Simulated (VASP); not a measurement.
# Sb2Os (Pnnm) in VASP: a series of runs

Runs on Sb2Os. Level: r2SCAN. Tasks: single point.

Program: VASP 6.6.1. These are calculated values, not measurements. Logs are shortened: lines on timing, memory, paths and dates and some standing lists are left out, and cuts for length are marked.

## (1) The cell of the first run

The structure is orthorhombic, space group Pnnm (No. 58). The conventional cell has a = 6.084 Å, b = 6.854 Å, c = 3.306 Å, α = 90.00°, β = 90.00°, γ = 90.00°. Within 3.6 Å of Sb (site symmetry m) lie 3 Os at 2.70 to 2.71 Å and 3 Sb at 2.96 to 3.31 Å. Within 3.6 Å of Os (site symmetry 2/m) lie 6 Sb at 2.70 to 2.71 Å and 2 Os at 3.31 Å.

## (2) Single point, r2SCAN

File POSCAR:

```
Sb2Os
1.0
    6.0842448700      0.0000000000      0.0000000000
    0.0000000000      6.8543100300      0.0000000000
    0.0000000000      0.0000000000      3.3061825100
Sb Os
4 2
Direct
    0.1843572078      0.3589715722      0.0000000000
    0.8156427922      0.6410284278      0.0000000000
    0.6843572078      0.1410284278      0.5000000000
    0.3156427922      0.8589715722      0.5000000000
    0.0000000000      0.0000000000      0.0000000000
    0.5000000000      0.5000000000      0.5000000000
```

File INCAR.step1:

```
SYSTEM = Sb2Os
PREC = Accurate
ENCUT = 520
ISMEAR = -1
SIGMA = 0.02
LREAL = .False.
LASPH = .True.
NELM = 100
NBANDS = 27
GGA = PE
ALGO = Normal
EDIFF = 1E-4
LWAVE = .True.
LCHARG = .False.
```

File INCAR.step2:

```
SYSTEM = Sb2Os
PREC = Accurate
ENCUT = 520
EDIFF = 1E-6
ISMEAR = -1
SIGMA = 0.02
LREAL = .False.
LASPH = .True.
NELM = 100
ALGO = Normal
ISIF = 2
LWAVE = .False.
LCHARG = .False.
METAGGA = R2SCAN
LMIXTAU = .True.
NBANDS = 27
ISTART = 1
```

File KPOINTS:

```
Automatic mesh
0
Gamma
  6 4 10
  0 0 0
```

Potentials or basis: VASP PAW PBE potentials, release 64 (Sb, Os).

Launch:

```console
> cat potpaw_PBE.64/Sb/POTCAR potpaw_PBE.64/Os/POTCAR > POTCAR
> cp INCAR.step1 INCAR
> mpirun -np 1 vasp_std > vasp.out
> cp INCAR.step2 INCAR
> mpirun -np 1 vasp_std > vasp.out
```

OUTCAR:

```text
SYSTEM = Sb2Os
   PREC = Accurate
   ENCUT = 520
   EDIFF = 1E-6
   ISMEAR = -1
   LREAL = .False.
   LASPH = .True.
   NELM = 100
   ISIF = 2
   METAGGA = R2SCAN
   ISTART = 1

 ion  position               nearest neighbor table
   1  0.184  0.359  0.000-   5 2.70   6 2.71   6 2.71   2 2.96   3 3.77   3 3.77   3 3.77   3 3.77

   2  0.816  0.641  0.000-   5 2.70   6 2.71   6 2.71   1 2.96   4 3.77   4 3.77   4 3.77   4 3.77

   3  0.684  0.141  0.500-   6 2.70   5 2.71   5 2.71   4 2.96   1 3.77   1 3.77   1 3.77   1 3.77

   4  0.316  0.859  0.500-   6 2.70   5 2.71   5 2.71   3 2.96   2 3.77   2 3.77   2 3.77   2 3.77

   5  0.000  0.000  0.000-   1 2.70   2 2.70   3 2.71   4 2.71   3 2.71   4 2.71
   6  0.500  0.500  0.500-   3 2.70   4 2.70   1 2.71   2 2.71   1 2.71   2 2.71

  LATTYP: Found a simple orthorhombic cell.
 ALAT       =     3.3061825100
 B/A-ratio  =     1.8402628565
 C/A-ratio  =     2.0731795687

  Lattice vectors:

 A1 = (   0.0000000000,   0.0000000000,   3.3061825100)
 A2 = (   6.0842448700,   0.0000000000,   0.0000000000)
 A3 = (   0.0000000000,   6.8543100300,   0.0000000000)

Analysis of symmetry for initial positions (statically):
=====================================================================
 Subroutine PRICEL returns:
 Original cell was already a primitive cell.

 Routine SETGRP: Setting up the symmetry group for a
 simple orthorhombic supercell.

 Subroutine GETGRP returns: Found  8 space group operations
 (whereof  4 operations were pure point group operations)
 out of a pool of  8 trial point group operations.

The static configuration has the point symmetry C_2h.
 The point group associated with its full space group is D_2h.

Analysis of symmetry for dynamics (positions and initial velocities):
=====================================================================
 Subroutine PRICEL returns:
 Original cell was already a primitive cell.

 Routine SETGRP: Setting up the symmetry group for a
 simple orthorhombic supercell.

 Subroutine GETGRP returns: Found  8 space group operations
 (whereof  4 operations were pure point group operations)
 out of a pool of  8 trial point group operations.

The dynamic configuration has the point symmetry C_2h.
 The point group associated with its full space group is D_2h.

 Subroutine INISYM returns: Found  8 space group operations
 (whereof  4 operations are pure point group operations),
 and found     1 'primitive' translations

----------------------------------------------------------------------------------------

                                     Primitive cell

  volume of cell :     137.8787

  direct lattice vectors                    reciprocal lattice vectors
     6.084244870  0.000000000  0.000000000     0.164358934  0.000000000  0.000000000
     0.000000000  6.854310030  0.000000000     0.000000000  0.145893605  0.000000000
     0.000000000  0.000000000  3.306182510     0.000000000  0.000000000  0.302463641

  length of vectors
     6.084244870  6.854310030  3.306182510     0.164358934  0.145893605  0.302463641

  position of ions in fractional coordinates (direct lattice)
     0.184357208  0.358971572  0.000000000
     0.815642792  0.641028428  0.000000000
     0.684357208  0.141028428  0.500000000
     0.315642792  0.858971572  0.500000000
     0.000000000  0.000000000  0.000000000
     0.500000000  0.500000000  0.500000000

  ion indices of the primitive-cell ions
   primitive index   ion index
                 1           1
                 2           2
                 3           3
                 4           4
                 5           5
                 6           6

----------------------------------------------------------------------------------------

 KPOINTS: Automatic mesh

Automatic generation of k-mesh.
 Grid dimensions read from file:
 generate k-points for:    6    4   10

 Generating k-lattice:

  Cartesian coordinates                     Fractional coordinates (reciprocal lattice)
     0.027393156  0.000000000  0.000000000     0.166666667  0.000000000  0.000000000
     0.000000000  0.036473401  0.000000000     0.000000000  0.250000000  0.000000000
     0.000000000  0.000000000  0.030246364     0.000000000  0.000000000  0.100000000

  Length of vectors
     0.027393156  0.036473401  0.030246364

  Shift w.r.t. Gamma in fractional coordinates (k-lattice)
     0.000000000  0.000000000  0.000000000

 Subroutine IBZKPT returns following result:
 ===========================================

 Found     72 irreducible k-points:

 Following reciprocal coordinates:
            Coordinates               Weight
  0.000000  0.000000  0.000000      1.000000
  0.166667  0.000000  0.000000      2.000000
  0.333333  0.000000  0.000000      2.000000
  0.500000  0.000000  0.000000      1.000000
  0.000000  0.250000  0.000000      2.000000
  0.166667  0.250000  0.000000      4.000000
[... 16 lines left out ...]
  0.333333  0.500000  0.100000      4.000000
  0.500000  0.500000  0.100000      2.000000
 [... further k-points ...]
   k-points           NKPTS =     72   k-points in BZ     NKDIM =     72   number of bands    NBANDS=     27
   number of dos      NEDOS =    301   number of ions     NIONS =      6
   total plane-waves  NPLWV =  72576
   dimension x,y,z NGX =    48 NGY =   54 NGZ =   28
   dimension x,y,z NGXF=    96 NGYF=  108 NGZF=   56
   ions per type =               4   2
   NGX,Y,Z   is equivalent  to a cutoff of  13.12, 13.10, 14.08 a.u.
   NGXF,Y,Z  is equivalent  to a cutoff of  26.23, 26.19, 28.16 a.u.
 SYSTEM =  Sb2Os
   PREC   = accura    normal or accurate (medium, high low for compatibility)
   ISTART =      1    job   : 0-new  1-cont  2-samecut
   ICHARG =      0    charge: 1-file 2-atom 10-const
   ISPIN  =      1    spin polarized calculation?
   LNONCOLLINEAR =      F non collinear calculations
   LSORBIT =      F    spin-orbit coupling
   LASPH  =      T    aspherical Exc in radial PAW
   ENCUT  =  520.0 eV  38.22 Ry    6.18 a.u.  11.31 12.74  6.15*2*pi/ulx,y,z
   NELM   =    100;   NELMIN=  2; NELMDL=  0     # of ELM steps
   EDIFF  = 0.1E-05   stopping-criterion for ELM
   LREAL  =      F    real-space projection
   EDIFFG = 0.1E-04   stopping-criterion for IOM
   NSW    =      0    number of steps for IOM
   IBRION =     -1    ionic relax: 0-MD 1-quasi-New 2-CG
   NFREE  =      0    steps in history (QN), initial steepest desc. (CG)
   ISIF   =      2    stress and relaxation
   ISYM   =      2    0-nonsym 1-usesym 2-fastsym
   POTIM  = 0.5000    time-step for ionic-motion
   TEBEG  =    0.0;   TEEND  =   0.0 temperature during run
   PSTRESS=    0.0 pullay stress
   NELECT =      36.0000    total number of electrons
   NUPDOWN=      -1.0000    fix difference up-down
   EMIN   =  10.00;   EMAX   =-10.00  energy-range for DOS
   EFERMI =   0.00;   METHOD = LEGACY
   ISMEAR =    -1;   SIGMA  =   0.02  broadening in eV -4-tet -1-fermi 0-gaus
   EFERMI_NEDOS =   21; number of points for ismear=-14 and -15
   IALGO  =     38    algorithm
   IMIX   =      4    mixing-type and parameters
     AMIX     =   0.40;   BMIX     =  1.00
     AMIX_MAG =   1.60;   BMIX_MAG =  1.00
  volume/ion in A,a.u.               =      22.98       155.08
  Fermi-wavevector in a.u.,A,eV,Ry     =   1.046349  1.977313 14.896288  1.094846
  Thomas-Fermi vector in A             =   2.181183
   LORBIT       =      0    0 simple, 1 ext, 2 COOP (PROOUT), +10 PAW based schemes
   METAGGA = R2SCAN    functional components
   LHFCALC =     F    Hartree Fock is set to
   AEXX    =    0.0000 exact exchange contribution
   IVDW    =     0    specifies the selected vdW correction
   LEPSILON=     F    determine dielectric tensor
   LRPA    =     F    only Hartree local field effects (RPA)
 non-spin polarized calculation
  energy-cutoff  :      520.00
  volume of cell :      137.88
 maximum number of plane-waves:      3762
 NGX is ok and might be reduce to    48
   NGX = 23   NGY = 25   NGZ = 13

 number of electron      35.9999998 magnetization

 Free energy of the ion-electron system (eV)
  ---------------------------------------------------
  ext. energy  EPLUGINS =         0.00000000
  ---------------------------------------------------
  free energy    TOTEN  =      -209.10815794 eV

  energy without entropy =     -209.10815791  energy(sigma->0) =     -209.10815792

 E-fermi :   7.8358     XC(G=0): -11.5153

 val. band max:        7.5861647960   @ k =   0.5000   0.5000   0.5000
 cond. band min:       8.0888529427   @ k =   0.0000   0.0000   0.3000
 fundamental gap:      0.5026881467
 Fermi energy:         7.8357682985

 k-point     1 :       0.0000    0.0000    0.0000
  band No.  band energies     occupation
      1      -4.9785      2.00000
      2      -2.8380      2.00000
      3      -1.8884      2.00000
      4      -1.5309      2.00000
      5       1.2019      2.00000
      6       2.3869      2.00000
[... 19 lines left out ...]
     26      14.2322      0.00000
     27      14.5033      0.00000

 k-point     2 :       0.1667    0.0000    0.0000
  band No.  band energies     occupation
      1      -4.8546      2.00000
      2      -2.8340      2.00000
      3      -1.9632      2.00000
      4      -1.9068      2.00000
      5       1.7432      2.00000
      6       2.3796      2.00000
[... 19 lines left out ...]
     26      13.9120      0.00000
     27      14.0824      0.00000

 k-point     3 :       0.3333    0.0000    0.0000
  band No.  band energies     occupation
      1      -4.4887      2.00000
      2      -3.1929      2.00000
      3      -2.2897      2.00000
      4      -1.9838      2.00000
      5       1.8868      2.00000
      6       2.2257      2.00000
[... 19 lines left out ...]
     26      13.3181      0.00000
     27      13.6611      0.00000

 k-point     4 :       0.5000    0.0000    0.0000
  band No.  band energies     occupation
      1      -3.9040      2.00000
      2      -3.9040      2.00000
      3      -2.1424      2.00000
      4      -2.1424      2.00000
      5       1.8873      2.00000
      6       1.8873      2.00000
[... 19 lines left out ...]
     26      13.0798      0.00000
     27      13.1639      0.00000

 k-point     5 :       0.0000    0.2500    0.0000
  band No.  band energies     occupation
      1      -4.7721      2.00000
      2      -3.3659      2.00000
      3      -1.7205      2.00000
      4      -1.5283      2.00000
      5       1.4812      2.00000
      6       2.8824      2.00000
[... 19 lines left out ...]
     26      14.3502      0.00000
     27      15.2128      0.00000

 k-point     6 :       0.1667    0.2500    0.0000
  band No.  band energies     occupation
      1      -4.6506      2.00000
      2      -3.2801      2.00000
      3      -2.0733      2.00000
      4      -1.7225      2.00000
      5       1.9692      2.00000
      6       2.4314      2.00000
[... 444 lines left out ...]
      1      -4.0419      2.00000
      2      -4.0419      2.00000
      3      -1.4832      2.00000
      4      -1.4832      2.00000
      5       2.1988      2.00000
      6       2.1988      2.00000
[... 19 lines left out ...]
     26      12.9171      0.00000
     27      15.1633      0.00000

 k-point    22 :       0.1667    0.5000    0.1000
  band No.  band energies     occupation
      1      -3.9310      2.00000
      2      -3.9310      2.00000
      3      -1.7694      2.00000
      4      -1.7694      2.00000
      5       2.3562      2.00000
      6       2.3562      2.00000
[... 19 lines left out ...]
     26      12.5787      0.00000
     27      14.5140      0.00000

 k-point    23 :       0.3333    0.5000    0.1000
  band No.  band energies     occupation
      1      -3.6113      2.00000
      2      -3.6113      2.00000
      3      -2.3825      2.00000
      4      -2.3825      2.00000
      5       2.5767      2.00000
      6       2.5767      2.00000
[... 19 lines left out ...]
     26      12.2747      0.00000
     27      14.0176      0.00000

 k-point    24 :       0.5000    0.5000    0.1000
  band No.  band energies     occupation
      1      -3.2435      2.00000
      2      -3.2435      2.00000
      3      -2.8770      2.00000
      4      -2.8770      2.00000
      5       2.6555      2.00000
      6       2.6555      2.00000
[... 19 lines left out ...]
     26      12.1091      0.00000
     27      14.6199      0.00000

 [... further k-points ...]

------------------------ aborting loop because EDIFF is reached ----------------------------------------

  FORCE on cell =-STRESS in cart. coord.  units (eV):
  Direction    XX          YY          ZZ          XY          YZ          ZX
  --------------------------------------------------------------------------------------
  -------------------------------------------------------------------------------------
  Total       -6.7852918     -6.8741921     -5.1459858      0.0000000      0.0000000      0.0000000
  in kB      -78.8463982    -79.8794364    -59.7973465      0.0000000      0.0000000      0.0000000
  external PRESSURE =     -72.8410604 kB  Pullay stress =       0.0000000 kB

 VOLUME and BASIS-vectors are now :
 -----------------------------------------------------------------------------
  energy-cutoff  :      520.00
  volume of cell :      137.88
      direct lattice vectors                 reciprocal lattice vectors
     6.084244870  0.000000000  0.000000000     0.164358934  0.000000000  0.000000000
     0.000000000  6.854310030  0.000000000     0.000000000  0.145893605  0.000000000
     0.000000000  0.000000000  3.306182510     0.000000000  0.000000000  0.302463641

 POSITION                                       TOTAL-FORCE (eV/Angst)
 -----------------------------------------------------------------------------------
      1.12167      2.46050      0.00000         0.013466     -0.017597      0.000000
      4.96257      4.39381      0.00000        -0.013466      0.017597     -0.000000
      4.16380      0.96665      1.65309         0.013466      0.017597      0.000000
      1.92045      5.88766      1.65309        -0.013466     -0.017597     -0.000000
      0.00000      0.00000      0.00000        -0.000000      0.000000      0.000000
      3.04212      3.42716      1.65309        -0.000000      0.000000      0.000000
 -----------------------------------------------------------------------------------
    total drift:                                0.000000     -0.000000     -0.000000

  FREE ENERGIE OF THE ION-ELECTRON SYSTEM (eV)
  ---------------------------------------------------
  free  energy   TOTEN  =      -209.1081579406 eV

  energy  without entropy=     -209.1081579054  energy(sigma->0) =     -209.10815792
```

It took 9.6 min on 1 thread of AMD EPYC 9R45 (Zen 5), shared host; peak memory 0.41 GiB.

Results:

| Property | Result |
| --- | --- |
| Free energy | -209.1082 eV |
| Pressure | -7.3 GPa |
| Largest force | 0.022 eV/Å |
| Band gap on the k mesh | 0.50 eV (least direct gap 0.92 eV) |

Forces in eV/Å, atoms in the order of the input:
```
Sb   0.013 -0.018  0.000
Sb  -0.013  0.018  0.000
Sb   0.013  0.018  0.000
Sb  -0.013 -0.018  0.000
Os   0.000  0.000  0.000
Os   0.000  0.000  0.000
```

Caveat: the cell stands under tension; the PAW data sets were made with another functional, which shifts forces and pressure a little; spin-orbit coupling is left out, which moves the levels of the heavy elements.

## (3) Single point, r2SCAN

This run uses another cell than the first one, of 21.68 Å³/atom.

File POSCAR:

```
Sb2Os
1.0
    5.9672110178      0.0000000000      0.0000000000
    0.0000000000      6.7224635439      0.0000000000
    0.0000000000      0.0000000000      3.2425862465
Sb Os
4 2
Direct
    0.1819715610      0.3588544877      0.0000000000
    0.8180284390      0.6411455123      0.0000000000
    0.6819715610      0.1411455123      0.5000000000
    0.3180284390      0.8588544877      0.5000000000
    0.0000000000      0.0000000000      0.0000000000
    0.5000000000      0.5000000000      0.5000000000
```

File INCAR.step1:

```
  PREC = Accurate
  ENCUT = 520
  ISMEAR = -1
  SIGMA = 0.02
  LREAL = False
  LASPH = True
  NELM = 60
  NBANDS = 27
  GGA = PE
  ALGO = Normal
  EDIFF = 1E-4
  LWAVE = True
  LCHARG = False
```

File INCAR.step2:

```
  PREC = Accurate
  ENCUT = 520
  EDIFF = 1E-7
  ISMEAR = -1
  SIGMA = 0.02
  LREAL = False
  LASPH = True
  NELM = 60
  ALGO = Normal
  ISIF = 2
  LWAVE = False
  LCHARG = False
  METAGGA = R2SCAN
  LMIXTAU = True
  NBANDS = 27
  ISTART = 1
```

File KPOINTS:

```
Automatic mesh
0
Gamma
  6 4 8
```

Potentials or basis: VASP PAW PBE potentials, release 64 (Sb, Os).

Launch:

```console
> cat potpaw_PBE.64/Sb/POTCAR potpaw_PBE.64/Os/POTCAR > POTCAR
> cp INCAR.step1 INCAR
> mpirun -np 1 vasp_std > vasp.out
> cp INCAR.step2 INCAR
> mpirun -np 1 vasp_std > vasp.out
```

Run time: 18 min. Hardware: 1 thread of Oxide Virtual Turin-like, shared host; peak memory 0.34 GiB.

It converged, with:

| Item | Value |
| --- | --- |
| Free energy | -209.2970 eV |
| Pressure | -0.1 GPa |
| Largest force | 0.030 eV/Å |
| Band gap on the k mesh | 0.49 eV (least direct gap 0.95 eV) |

Forces in eV/Å, atoms in the order of the input:
```
Sb   0.007 -0.029  0.000
Sb  -0.007  0.029  0.000
Sb   0.007  0.029  0.000
Sb  -0.007 -0.029  0.000
Os   0.000  0.000  0.000
Os   0.000  0.000  0.000
```

Levels at points of the mesh, in eV from the valence-band top:
| k point | band 15 | band 16 | band 17 | band 18 | band 19 | band 20 | band 21 | band 22 |
| --- | --- | --- | --- | --- | --- | --- | --- | --- |
| (0.00, 0.00, 0.00) | -1.16 | -0.58 | -0.53 | -0.39 | 2.19 | 2.71 | 3.72 | 4.19 |
| (0.50, 0.00, 0.00) | -0.78 | -0.78 | -0.68 | -0.68 | 3.29 | 3.29 | 4.30 | 4.30 |
| (0.00, 0.50, 0.00) | -0.72 | -0.72 | -0.41 | -0.41 | 2.79 | 2.79 | 3.37 | 3.37 |
| (0.50, 0.50, 0.00) | -0.94 | -0.94 | -0.55 | -0.55 | 1.94 | 1.94 | 4.39 | 4.39 |
| (0.00, 0.00, 0.50) | -1.43 | -1.43 | -0.63 | -0.63 | 1.23 | 1.23 | 2.28 | 2.28 |
| (0.50, 0.00, 0.50) | -1.69 | -1.69 | -0.84 | -0.84 | 1.53 | 1.53 | 2.74 | 2.74 |
| (0.00, 0.50, 0.50) | -1.74 | -1.74 | -0.43 | -0.43 | 1.23 | 1.23 | 1.65 | 1.65 |
| (0.50, 0.50, 0.50) | -1.61 | -1.61 | 0.00 | 0.00 | 1.27 | 1.27 | 2.70 | 2.70 |

Caveat: the PAW data sets were made with another functional, which shifts forces and pressure a little; spin-orbit coupling is left out, which moves the levels of the heavy elements. r2SCAN opens gaps a little over a GGA but as a rule still falls short of measured ones.

(Part 1 of 2 ends here.)
